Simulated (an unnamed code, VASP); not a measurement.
# Li31O17 (O_Li): VASP beside the unnamed code, part 2 of 2

Wanted: the spread between two codes on one cell, functional and k mesh. The cell is taken from a series of runs on this material, whose earlier steps may have relaxed, scaled, displaced or heated it; both programs get it as it stands.

VASP 6.6.1 and the unnamed code.

So far: The structure; the unnamed code: single point, PBE0.

## 3. VASP: single point, PBE0

Level of this step: PBE0; plane waves and PAW (Li_sv, O) (VASP).

The same cell, functional, mesh and smearing now go to VASP, with its own data sets.

Lines of VASP's logs that name or quote its potential files are left out.

The run reads the wave functions of an earlier VASP run, which isn't shown here.

The input, INCAR:

```
SYSTEM = Li31O17
PREC = Accurate
ENCUT = 650
EDIFF = 1E-06
NELM = 100
ISMEAR = -1
SIGMA = 0.01
LREAL = Auto
ALGO = Normal
LHFCALC = .TRUE.
AEXX = 0.25
GGA = PE
LASPH = .TRUE.
NELECT = 196
NBANDS = 131
PRECFOCK = Fast
LORBIT = 11
LWAVE = .FALSE.
LCHARG = .FALSE.
ISIF = 2
```

The input, POSCAR:

```
Li31O17
1.0
   -4.5799670881      4.5799670881      4.5799670881
    4.5799670881     -4.5799670881      4.5799670881
    4.5799670881      4.5799670881     -4.5799670881
Li O
31 17
Direct
    0.0066157988      0.9998025095      0.2602796591
    0.0119024400      0.2663136871      0.0147828102
    0.9872717392      0.4996198348      0.7477364758
    0.9954668149      0.7526195006      0.5188944907
    0.2506968118      0.9974678161      0.0014669118
    0.2506998971      0.2361821461      0.7447668336
    0.2451349301      0.7327735109      0.2481565624
    0.5064132145      0.9994059751      0.7600938135
    0.4963565414      0.2387308399      0.5073801164
    0.5241988762      0.4996202576      0.2472298419
    0.5141438738      0.7630774033      0.0081978563
    0.7528618343      0.0017802594      0.5036189857
    0.7423982040      0.2465465815      0.2658998599
    0.7406055182      0.4996164944      0.9914237233
    0.7572680216      0.7604893601      0.7682983150
    0.0012807323      0.0075841791      0.7611548553
    0.0279084104      0.2776186971      0.5013383018
    0.9682662766      0.4995371665      0.2669056974
    0.0031242000      0.7522009852      0.0067358035
    0.2482522659      0.9826838725      0.5010509603
    0.2557948264      0.2668321362      0.2793817310
    0.2509559995      0.4996179236      0.9650220506
    0.2499014113      0.7216448409      0.7233712010
    0.4932036566      0.9915412001      0.2531831584
    0.4987886015      0.2438364179      0.9983978150
    0.4761763994      0.4996126521      0.7272497016
    0.4886289672      0.7324219899      0.5122261470
    0.7651801885      0.0165444591      0.0179704548
    0.7504925530      0.2470375350      0.7541209212
    0.7378393874      0.4996136496      0.5100443816
    0.7545735765      0.7553982105      0.2541779693
    0.2093788150      0.4996829616      0.3462020195
    0.0076260330      0.0086109470      0.0115884128
    0.9992358507      0.2509937630      0.7494532398
    0.9718740904      0.4995991404      0.5079149416
    0.9939855895      0.7444095145      0.2492577922
    0.2503319167      0.9949096042      0.7538105869
    0.2526498234      0.2248201295      0.5066121786
    0.2865243280      0.4995407164      0.1999114455
    0.2478409754      0.7482431648      0.9980763602
    0.4986250484      0.9906128500      0.5026028628
    0.4986005161      0.2476008363      0.2562419126
    0.5019275051      0.4996131687      0.9958549114
    0.5274547715      0.7744039378      0.7814201161
    0.7550219900      0.0043065212      0.2584974403
    0.7491644801      0.2547825664      0.0044306589
    0.7448686052      0.4996061434      0.7531204769
    0.7506295969      0.7516198838      0.5082476528
```

The input, KPOINTS:

```
Automatic mesh
0
Gamma
1 1 1
0 0 0
```

PAW data sets: Li_sv and O (PBE family, release 64).

Started as:

```console
$ export OMP_NUM_THREADS=3
$ mpirun -np 1 vasp_gam
```

Numbers of over 12 decimals in the logs are rounded to 6 here.

Log:

```text
[banner, memory and clock lines left out]
running    1 mpi-ranks, on    1 nodes
[...]
Offloading initialized ...    1 GPUs detected
[...]
LDA part: xc-table for (Slater+PW92), standard interpolation
 found WAVECAR, reading the header
 POSCAR, INCAR and KPOINTS ok, starting setup
[...]
reading WAVECAR
 the WAVECAR file was read successfully
 initial charge from wavefunction
 entering main loop
       N       E                     dE             d eps       ncg     rms          rms(c)
DAV:   1    -0.282541084091E+03   -0.28254E+03   -0.46026E+00   284   0.918E+00    0.130E+00
DAV:   2    -0.282609481459E+03   -0.68397E-01   -0.34937E-01   340   0.152E+00    0.843E-01
DAV:   3    -0.282598463220E+03    0.11018E-01   -0.19458E-02   356   0.437E-01    0.538E-01
DAV:   4    -0.282594800885E+03    0.36623E-02   -0.36169E-03   356   0.159E-01    0.349E-01
[...]
DAV:  11    -0.282592972408E+03   -0.15637E-05   -0.14470E-06   188   0.494E-03    0.843E-03
DAV:  12    -0.282592973601E+03   -0.11925E-05   -0.86959E-07   180   0.366E-03    0.514E-03
DAV:  13    -0.282592974362E+03   -0.76115E-06   -0.50464E-07   172   0.256E-03
   1 F= -.28259297E+03 E0= -.28259297E+03  d E =0.000000E+00
```

From OUTCAR (step 3):

```text
  Total        5.9564304      9.0777752      5.9534882     -0.4135474      0.4174820     -2.3239815
  in kB       24.8341666     37.8480009     24.8218997     -1.7242047      1.7406092     -9.6893845
  external PRESSURE =      29.1680224 kB  Pullay stress =       0.0000000 kB

 POSITION                                       TOTAL-FORCE (eV/Angst)
 -----------------------------------------------------------------------------------
      5.74083     -3.35669      3.41729         0.001297      0.003252      0.001222
      1.23290     -1.09749      1.20652        -0.017154     -0.009645     -0.006988
      1.19118      5.65804      3.38531        -0.008227      0.007950      0.006805
      1.26429      3.48875      5.62966        -0.014252      0.001113     -0.002142
      3.42691     -3.41347      5.70983         0.001566      0.010108     -0.005160
      3.34452      3.47750     -1.18110         0.019489     -0.004460      0.004199
      3.36992     -1.09682      3.34224         0.004929     -0.009917      0.018012
      5.73910      1.22331      3.41540        -0.000787      0.003639     -0.000866
      1.14387      3.50370      1.04289         0.000484     -0.012746      0.009159
      1.01974      1.24487      3.55675        -0.010109     -0.010776      0.009495
      1.17765     -1.10256      5.81209        -0.003496     -0.003299     -0.015602
     -1.13337      5.74649      1.14968         0.003851      0.009117     -0.003273
     -1.05317      3.48880      3.31152         0.003164     -0.000774      0.016635
      3.43697      5.64441      1.13949         0.005105      0.005511     -0.004108
[...]
-----------------------------------------------------------------------------------
    total drift:                               -0.004775     -0.018502      0.008501

  FREE ENERGIE OF THE ION-ELECTRON SYSTEM (eV)
  ---------------------------------------------------
  free  energy   TOTEN  =      -282.5929743618 eV

  energy  without entropy=     -282.5929743618  energy(sigma->0) =     -282.59297436

[... 3 further parts left out ...]
[key lines of the parts left out:]
E-fermi :   0.4364
```

The run ends at a pressure of 2.92 GPa, with forces up to 0.51 eV/Å.

## 4. Differences

Known differences besides the potentials themselves: exact exchange at q = 0 is treated differently, which shows on coarse meshes; VASP keeps PBE cores, the unnamed code makes them for the functional; the cutoff is 420 eV in the unnamed code and 650 eV in VASP (PREC = Accurate, projectors in real space); VASP takes a coarser grid for exact exchange (PRECFOCK = Fast). Total energies have different zeros and are not compared.

Both answers:

```csv
quantity,unnamed code,VASP,difference
gap on the k mesh (eV),7.147,7.218,-0.071
```

Forces on 8 of the 48 atoms, those with the largest forces and the largest differences (eV/Å; atoms numbered as in POSCAR):

| atom | unnamed code x, y, z | VASP x, y, z |
| --- | --- | --- |
| Li10 | 0.002, -0.032, -0.002 | -0.010, -0.011, 0.009 |
| Li18 | 0.008, 0.027, -0.007 | 0.017, 0.000, -0.016 |
| Li26 | 0.003, 0.025, -0.003 | 0.000, 0.030, -0.001 |
| Li30 | -0.013, 0.024, 0.013 | -0.004, -0.001, 0.004 |
| O32 | -0.513, -0.159, 0.513 | -0.353, -0.095, 0.352 |
| O35 | 0.059, -0.017, -0.058 | 0.044, -0.005, -0.044 |
| O39 | 0.464, 0.123, -0.463 | 0.325, 0.085, -0.325 |
| O43 | -0.033, 0.020, 0.033 | -0.039, 0.009, 0.039 |

The forces differ by 28 meV/Å r.m.s., which is 47.0 % of the r.m.s. force of 0.059 eV/Å (both taken over all components). A gap on the mesh is an upper bound, since the band edges may lie between its points. The cell carries a charge of -1 e against a uniform background, so its pressure also hangs on how the neutralising background is counted, and in a defect's cell a gap may be the spacing between its levels.

## 5. Summary of results

```yaml
r_m_s_force_difference_single_point_pbe0: 28 meV/Å
difference_in_gap_on_the_k_mesh_single_point_pbe0: -0.071 eV
```

What this shows: The r.m.s. force difference is 28 meV/Å (single point, PBE0), beyond the 12 meV/Å picked in this series as the mark of a large difference. What causes the difference of the single point, PBE0 pair stays open here. Such differences can come from data sets, numerical settings and the points named under the comparisons, not from the functional's error against experiment.

[Lines on the potential files, build, host, timing and source positions are cut from VASP's logs without a mark.]

[Logs are printed without paths, hosts, clocks, repeated set-up lines and the standing remarks that a program may print on its own settings, such as how far it seeks lower states.]

[Hosts, paths, dates, database ids (printed as entryN), source tags and the programs' standing remarks are cut or masked in the printed files.]

[VASP runs that did not converge can be left out without a line of their own.]
